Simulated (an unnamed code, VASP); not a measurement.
**HfS2 in two plane-wave programs**

One calculation is typed for both programs; each brings its own data sets. How far apart do they land? The cell is taken from a series of runs on this material, whose earlier steps may have relaxed, scaled, displaced or heated it; both programs get it as it stands.

Calculated with the unnamed code; plane waves, with VASP 6.6.1 beside it; PBEsol with D3(BJ).

### 1. The structure

The structure is trigonal, space group P-3m1 (No. 164). Conventional cell: a = 3.548 Å, b = 3.548 Å, c = 5.577 Å, α = 90.00°, β = 90.00°, γ = 120.00°. Nearest to S lie 3 Hf at 2.52 Å. Hf has 6 S at 2.52 Å nearest. Farther neighbours and most contacts between anions are not listed.

### 2. The unnamed code: relaxation of cell and atoms, PBEsol with D3(BJ)

The unnamed code runs on its PAW soft_1 files.

The relaxed volume is the usual yardstick between codes: in a stiff, nearly cubic crystal its relative difference is about their pressure difference at one cell divided by the bulk modulus.

The input, input.yaml:

```yaml
crystal:
  lattice:
    - [3.5484216755, 0.0, 0.0]
    - [-1.7742108377, 3.0730233143, 0.0]
    - [0.0, 0.0, 5.57712586]
  atoms:
    - { symbol: S, position: [0.6666666667, 0.3333333333, 0.7381814533] }
    - { symbol: S, position: [0.3333333333, 0.6666666667, 0.2618185467] }
    - { symbol: Hf, position: [0.0, 0.0, 0.0] }
kpoints:
  mp_grid: { grid: [12, 12, 6] }
hamiltonian:
  xc: pbesol
  dispersion: d3bj
  pseudopotentials: { kind: paw, paw: { folder: soft_1 }, xc_functional: pbe }
scf:
  occupations: { method: gaussian, width: 0.02 }
output:
  forces: true
  stress: true
  eigenvalues: true
relax:
  adjacent_minimum: "off"
  f_tol: 0.005
  max_steps: 80
  cell: { stress_tol: 0.05 }
```

On the command line:

```console
> dft run input.yaml --threads 4 --pin off --max-ram 10240MiB --backend cpu --events-out ev --progress --plain --runs-dir out
```

Numbers of over 12 decimals in the logs are rounded to 6 here.

The log of the run:

```text
Engine: dft, x86_64-unknown-linux-gnu
Pseudopotentials: kind: paw
Pseudopotential: S, paw, valence charge 6, recommended cutoff 420 eV (normal), soft_1/S.paw
Pseudopotential: Hf, paw, valence charge 26, recommended cutoff 420 eV (normal), soft_1/Hf.paw
Functional definition: PBEsol
  exchange = pbesol_x
  correlation = pbesol_c
Crystal: 3 atoms, lattice volume = 60.815 Å³
Basis set: ecut = 420 eV, 1153 PW (Γ), exchange–correlation on 48×48×80 points (8 copies of the dense FFT grid, shifted against one another)
Bands: 23, of which v1, the nominal top of the filled ones, is band 19 counted from 1 (18 counted from 0)
Symmetry: 12 space group operations
Space group: P-3m1 (ITA 164), of the structure as read, at distance tolerance 3.9e-5 Å
k-points: 100 of 864
Non-local potential: S, projectors of the file, l = 0: 2, l = 1: 2, l = 2: 1
Non-local potential: Hf, projectors of the file, l = 0: 3, l = 1: 2, l = 2: 2, l = 3: 3
PAW form: soft (Blöchl's): semilocal exchange-correlation on the pseudo side does not see the compensation charge
PAW frozen core: S, regenerated for the run's functional, and the local potential with it (the file was generated under x = pbe(κ = 0.804, μ = 0.219515), c = pbe(β = 0.066725))
PAW frozen core: Hf, regenerated for the run's functional, and the local potential with it (the file was generated under x = pbe(κ = 0.804, μ = 0.219515), c = pbe(β = 0.066725))
PAW one-centre angular grid: S, 110 points (default); XC on 64 Gauss nodes
PAW one-centre angular grid: Hf, 590 points (default); XC on 64 Gauss nodes
Initial density: superposition of atomic densities (chi_scale 0.1, normalization cell, long waves kept (reshape's long-wave potential 0.05 eV rms))
Initial wavefunctions: pseudopotential atomic-orbital guess
Functional: x = pbesol(κ = 0.804, μ = 0.123457), c = pbesol(β = 0.046)
SCF iter   1: F=—  HF=-17376.303179 eV  |F-HF|=—  |Δ(HF+E_count)|=         —  Δρ=6.97e-2  dr2=9.45e0  ethr=3.10e-3  ⟨swp⟩=6.1  Hψ=10953  notcnv=0
preconditioner: auto → Resta (q_TF=auto, 2.523 Å⁻¹)  ε∞=5.4  [insulator: Δε(μ)=0.052 eV  Ē_g=12.434 eV  σ=0.020 eV  W_gap=0.51  n_scr=22 (ndim 8)  ℏωp=26.1 eV  f_vac=0.005  D(μ)=0.70/eV (n_scr^D=2)  ε∞_Penn≈5.4]
SCF iter   2: F=—  HF=-17374.738963 eV  |F-HF|=—  |Δ(HF+E_count)|=    1.56e0  Δρ=3.05e-2  dr2=1.88e0  ethr=3.10e-3  ⟨swp⟩=4.0  Hψ=5794  notcnv=0
SCF iter   3: F=—  HF=-17374.356607 eV  |F-HF|=—  |Δ(HF+E_count)|=   3.82e-1  Δρ=8.04e-3  dr2=6.74e-2  ethr=3.10e-3  ⟨swp⟩=3.0  Hψ=4373  notcnv=0
SCF iter   4: F=—  HF=-17374.319410 eV  |F-HF|=—  |Δ(HF+E_count)|=   3.72e-2  Δρ=5.16e-3  dr2=1.50e-2  ethr=1.77e-4  ⟨swp⟩=3.1  Hψ=5374  notcnv=0
SCF iter   5: F=—  HF=-17374.320406 eV  |F-HF|=—  |Δ(HF+E_count)|=   9.96e-4  Δρ=1.04e-3  dr2=8.81e-4  ethr=3.94e-5  ⟨swp⟩=3.0  Hψ=4436  notcnv=0
SCF iter   6: F=—  HF=-17374.320270 eV  |F-HF|=—  |Δ(HF+E_count)|=   1.36e-4  Δρ=3.60e-4  dr2=1.15e-4  ethr=2.32e-6  ⟨swp⟩=2.0  Hψ=3799  notcnv=0
SCF iter   7: F=—  HF=-17374.320338 eV  |F-HF|=—  |Δ(HF+E_count)|=   6.83e-5  Δρ=1.17e-4  dr2=1.24e-5  ethr=3.02e-7  ⟨swp⟩=2.6  Hψ=4030  notcnv=0
SCF iter   8: F=—  HF=-17374.320332 eV  |F-HF|=—  |Δ(HF+E_count)|=   6.30e-6  Δρ=2.67e-5  dr2=7.03e-7  ethr=3.26e-8  ⟨swp⟩=2.0  Hψ=3966  notcnv=0
SCF iter   9: F=-17374.320332 eV  HF=-17374.320332 eV  |F-HF|=9.57e-9  |Δ(HF+E_count)|=   3.73e-7  Δρ=7.03e-6  dr2=4.08e-8  ethr=2.63e-10  ⟨swp⟩=7.9  Hψ=12898  notcnv=0
SCF 1 converged in 9 iterations: F = -17374.320332 eV  dr2 = 4.08e-8
  greatest PAW one-centre occupation: 0.998 electrons in one spin orbital (limit 2), on the Hf atom at site 2 (counted from 0), in its partial waves of l = 0
relax step   1: F+E_penalty+E_count = -17374.32033217 eV  Δ(F+E_penalty+E_count) = +0.000e0 eV  max|allowed force component| = 2.051e-3 eV/Å  Δτ_max = 0.0000 Å  P = -0.022 GPa  Ω = 60.815 Å³  (9 SCF iters, dr2 threshold 1.00e-7 eV, accepted)
Initial density: handed on by an earlier stage of this run
Initial wavefunctions: pseudopotential atomic-orbital guess (no wavefunctions were taken with the density)
iter 1 solved again at ethr=1.02e-6 eV; its pass at ethr=3.10e-3 eV (dr2=3.88e-4 eV) is discarded
SCF iter   1: F=—  HF=-17374.320350 eV  |F-HF|=—  |Δ(HF+E_count)|=         —  Δρ=8.60e-6  dr2=7.61e-8  ethr=1.02e-6  ⟨swp⟩=3.9  Hψ=17354  notcnv=0
eigensolver tolerance schedule: the retry pair's looser diagonalisation over-reported the residual by 5095.62 of it (diagonalisation noise at an unbounded share of the residual, at the tolerance the schedule requests for it); recorded, not acted on — ethr = c·dr2/N_el stays at c = 1.0e-1
preconditioner: auto → Resta (q_TF=auto, 2.523 Å⁻¹)  ε∞=5.9  [insulator: Δε(μ)=0.449 eV  Ē_g=11.760 eV  σ=0.020 eV  W_gap=1.00  n_scr=22 (ndim 8)  ℏωp=26.1 eV  f_vac=0.019  D(μ)=0.00/eV (n_scr^D=0)  ε∞_Penn≈5.9]
SCF iter   2: F=—  HF=-17374.320332 eV  |F-HF|=—  |Δ(HF+E_count)|=   1.75e-5  Δρ=5.59e-6  dr2=2.25e-8  ethr=2.00e-10  ⟨swp⟩=3.6  Hψ=6035  notcnv=0
SCF iter   3: F=—  HF=-17374.320332 eV  |F-HF|=—  |Δ(HF+E_count)|=   4.08e-9  Δρ=3.46e-6  dr2=1.08e-8  ethr=5.93e-11  ⟨swp⟩=2.6  Hψ=4240  notcnv=0
SCF iter   4: F=—  HF=-17374.320332 eV  |F-HF|=—  |Δ(HF+E_count)|=   9.50e-9  Δρ=1.78e-6  dr2=3.96e-9  ethr=2.85e-11  ⟨swp⟩=2.0  Hψ=3659  notcnv=0
SCF iter   5: F=—  HF=-17374.320332 eV  |F-HF|=—  |Δ(HF+E_count)|=  6.04e-10  Δρ=7.44e-7  dr2=5.24e-10  ethr=1.04e-11  ⟨swp⟩=2.1  Hψ=3766  notcnv=0
SCF iter   6: F=-17374.320332 eV  HF=-17374.320332 eV  |F-HF|=3.64e-12  |Δ(HF+E_count)|=  1.46e-11  Δρ=1.53e-7  dr2=2.89e-11  ethr=1.00e-12  ⟨swp⟩=6.2  Hψ=13695  notcnv=0
SCF 2 converged in 6 iterations: F = -17374.320332 eV  dr2 = 2.89e-11
relax step   2: F+E_penalty+E_count = -17374.32033219 eV  Δ(F+E_penalty+E_count) = -2.791e-8 eV  max|allowed force component| = 2.042e-3 eV/Å  Δτ_max = 0.0000 Å  P = -0.022 GPa  Ω = 60.815 Å³  stress off target by 3.69e-2 GPa  SCF on the basis re-selected at this cell (its energy is not comparable with the rows above)  (6 SCF iters)
basis re-selected at this cell: Δ(F+E_penalty+E_count) = -2.791e-8 eV, ΔP = -0.000 GPa vs the last step (what re-selecting the basis moved, of the pressure what is left beyond the Pulay correction that the steps carried, after the strain that the cell walked since its last selection, with what the two solves' SCF thresholds leave and, on support functions, any second-order correction that the steps lacked; it is no m [...]
SCF converged after 6 iterations
Free energy (F): -17374.320332 eV
Harris-Foulkes:  -17374.320332 eV  (|F-HF|=3.64e-12)
Internal energy: -17374.320332 eV  (E = F + TS)
E sigma→0 (E₀):  -17374.320332 eV
Fermi energy:    10.405239 eV
--- Per-component energies (eV) ---
  E_band       = -177.040927
  E_kinetic    = 619.133792
  E_local      = -9009.516024  (includes V_loc(G=0)·N_el)
  E_nonlocal   = 137.432969
  E_hartree    = 4289.550416
  E_xc         = -441.064939
  E_vxc        = -420.381577  (∫ρ·V_xc dr)
  E_paw        = -8761.800301  (= ΣΔE_a)
  E_vpaw       = -82.810641  (= ΣTr[D̂ρ^β])
  E_aug_tail   = 0.000086  (compensation charges beyond the density's cutoff)
  E_ewald      = -4208.420868
  E_disp       = -1.010418  (pairwise vdW)
  E_core_change = 1.374955  (= ΣΔE_core)
  E_smearing   = -0.000000  (= −TS)
  E_closure    = -0.000000  (closes the sum)
  Σ components = -17374.320332   (vs F -17374.320332, Δ=0.00e0)
--- Forces (eV/Å), atoms counted from 1 ---
  atom   1  S     -0.00000000     0.00000000    -0.00204179
  atom   2  S      0.00000000    -0.00000000     0.00204179
  atom   3  Hf     0.00000000    -0.00000000     0.00000000
  max |Σ_I F_I| component: 4.34e-19 eV/Å
--- Stress (GPa, compression-positive) ---
       -0.036870      -0.000000      -0.000000
        0.000000      -0.036870      -0.000000
       -0.000000      -0.000000       0.007055
  P = ⅓ Tr σ = -0.0222 GPa (-0.222 kbar)
--- Band table (eV; the first three rows and the last of 100) ---
  k-point 0: bands = [... 15 lower, 7.0119, 9.8928, 9.8928, 10.1814, 11.7991, 11.7991, 12.2692, 15.0560]
  k-point 1: bands = [... 15 lower, 7.0319, 9.5567, 9.8219, 9.8219, 11.7779, 11.7779, 12.4630, 15.2329]
  k-point 2: bands = [... 15 lower, 7.0737, 8.3832, 9.6850, 9.6850, 11.7345, 11.7345, 12.6239, 15.6241]
  k-point 99: bands = [... 15 lower, 6.0596, 7.2312, 7.9779, 7.9779, 12.7456, 13.0430, 13.0430, 16.4722]
--- Relaxed structure (1 steps of the walk, 1 accepted, 1 SCFs on fresh bases) ---
  F+E_penalty+E_count = -17374.32033219 eV   max|allowed force component| = 2.042e-3 eV/Å   (the final SCF, on the basis selected at the relaxed cell)
  cell:  # Å, volume = 60.8151 Å³
    - [3.548422, -2.8867458300032802e-11, 0.0]
    - [-1.774211, 3.073023, 0.0]
    - [0.0, 0.0, 5.57712586]
  atoms:
    - { symbol: S, position: [0.666667, 0.333333, 0.7381814533] }
    - { symbol: S, position: [0.333333, 0.666667, 0.2618185467] }
    - { symbol: Hf, position: [0.0, 0.0, 0.0] }
```

Elapsed: 3.7 s, on 4 threads of Intel Xeon Platinum 8375C at 2.90GHz (Ice Lake), shared host; peak memory 0.52 GiB.

### 3. VASP: relaxation of cell and atoms, PBEsol with D3(BJ)

The same cell, functional, mesh and smearing now go to VASP, with its own data sets.

Lines of VASP's logs that name or quote its potential files are left out.

The input, INCAR:

```
SYSTEM = HfS2
PREC = Accurate
ENCUT = 500
EDIFF = 1E-07
NELM = 120
ISMEAR = 0
SIGMA = 0.02
LREAL = .FALSE.
ALGO = Normal
GGA = PS
IVDW = 12
NBANDS = 17
LASPH = .TRUE.
LORBIT = 11
LWAVE = .FALSE.
LCHARG = .FALSE.
ISIF = 3
IBRION = 2
NSW = 80
EDIFFG = -0.005
GGA_COMPAT = .FALSE.
NELMIN = 4
EFERMI = MIDGAP
KPAR = 2
```

The input, POSCAR:

```
HfS2
1.0
    3.5484220000      0.0000000000      0.0000000000
   -1.7742110000      3.0730230000      0.0000000000
    0.0000000000      0.0000000000      5.5771260000
S Hf
2 1
Direct
    0.6666666667      0.3333333333      0.7381814576
    0.3333333333      0.6666666667      0.2618185424
    0.0000000000      0.0000000000      0.0000000000
```

The input, KPOINTS:

```
Automatic mesh
0
Gamma
12 12 6
0 0 0
```

PAW data sets: S and Hf_pv (PBE family, release 64).

On the command line:

```console
> mpirun -np 2 vasp_std
```

The log of the run:

```text
[banner, memory and clock lines left out]
running    2 mpi-ranks, on    1 nodes
 distrk:  each k-point on    1 cores,    2 groups
 distr:  one band on    1 cores,    1 groups

 POSCAR found type information on POSCAR S Hf
 POSCAR found :  2 types and       3 ions
|                                                                             |
|               ----> ADVICE to this user running VASP <----                  |
|                                                                             |
|     You enforced a specific xc type in the INCAR file but a different       |
|     [... a line on the potential file left out ...]
|     I HOPE YOU KNOW WHAT YOU ARE DOING!                                     |
|                                                                             |

 LDA part: xc-table for (Slater+PW92), standard interpolation
 POSCAR, INCAR and KPOINTS ok, starting setup
 FFT: planning ... GRIDC
 FFT: planning ... GRID_SOFT
 FFT: planning ... GRID
 WAVECAR not read
 entering main loop
       N       E                     dE             d eps       ncg     rms          rms(c)
DAV:   1     0.870673167119E+02    0.87067E+02   -0.10834E+04  3408   0.113E+03
DAV:   2    -0.207092306466E+02   -0.10778E+03   -0.10494E+03  4468   0.240E+02
DAV:   3    -0.255029904450E+02   -0.47938E+01   -0.47792E+01  4508   0.445E+01
DAV:   4    -0.255568121261E+02   -0.53822E-01   -0.53788E-01  4710   0.546E+00
DAV:   5    -0.255577567667E+02   -0.94464E-03   -0.94438E-03  4766   0.674E-01    0.543E+01
DAV:   6    -0.241468959867E+02    0.14109E+01   -0.39055E+00  4009   0.964E+00    0.388E+01
DAV:   7    -0.240900037166E+02    0.56892E-01   -0.15781E+00  4589   0.734E+00    0.315E+00
DAV:   8    -0.240327928704E+02    0.57211E-01   -0.24197E-01  4049   0.296E+00    0.195E+00
DAV:   9    -0.240291477827E+02    0.36451E-02   -0.32366E-02  4481   0.104E+00    0.600E-01
DAV:  10    -0.240292777067E+02   -0.12992E-03   -0.27068E-03  4253   0.290E-01    0.302E-01
DAV:  11    -0.240293244711E+02   -0.46764E-04   -0.29679E-04  4435   0.107E-01    0.324E-01
DAV:  12    -0.240292894507E+02    0.35020E-04   -0.12098E-04  3946   0.619E-02    0.326E-02
DAV:  13    -0.240292903347E+02   -0.88392E-06   -0.78351E-06  4568   0.174E-02    0.275E-03
DAV:  14    -0.240292903314E+02    0.32246E-08   -0.23918E-07  4362   0.312E-03
   1 F= -.25039412E+02 E0= -.25039412E+02  d E =-.250394E+02
[...]
2 F= -.25038958E+02 E0= -.25038958E+02  d E =0.454030E-03
[...]
3 F= -.25039815E+02 E0= -.25039815E+02  d E =-.402524E-03
[...]
4 F= -.25039815E+02 E0= -.25039815E+02  d E =-.402350E-03
 curvature:  -0.20 expect dE=-0.310E-05 dE for cont linesearch -0.655E-07
 ZBRENT: accuracy reached
 trial: gam=-0.00503 g(F)=  0.296E-05 g(S)=  0.124E-04 ort = 0.253E-04 (trialstep = 0.880E+00)
 search vector abs. value=  0.152E-04
 bond charge predicted
       N       E                     dE             d eps       ncg     rms          rms(c)
DAV:   1    -0.240258639161E+02    0.12856E-03   -0.73846E-04  3427   0.179E-01    0.343E-02
DAV:   2    -0.240258522198E+02    0.11696E-04   -0.48105E-05  4392   0.380E-02    0.134E-02
DAV:   3    -0.240258509745E+02    0.12453E-05   -0.38016E-06  4289   0.121E-02    0.967E-03
DAV:   4    -0.240258503955E+02    0.57898E-06   -0.82092E-07  4592   0.593E-03    0.395E-03
DAV:   5    -0.240258503510E+02    0.44467E-07   -0.12971E-07  2293   0.241E-03
   5 F= -.25039824E+02 E0= -.25039824E+02  d E =-.911667E-05
 trial-energy change:   -0.000009  1 .order   -0.000010   -0.000013   -0.000006
 step:   1.5216(harm=  1.5216)  dis= 0.00043  next Energy=   -25.039826 (dE=-0.116E-04)
 reached required accuracy - stopping structural energy minimisation
```

[end of part 1 of 2]

[Lines on the potential files, build, host, timing and source positions are cut from VASP's logs without a mark.]

[Logs are printed without paths, hosts, clocks, repeated set-up lines and the standing remarks that a program may print on its own settings, such as how far it seeks lower states.]

[Hosts, paths, dates, database ids (printed as entryN), source tags and the programs' standing remarks are cut or masked in the printed files.]

[VASP runs that did not converge can be left out without a line of their own.]
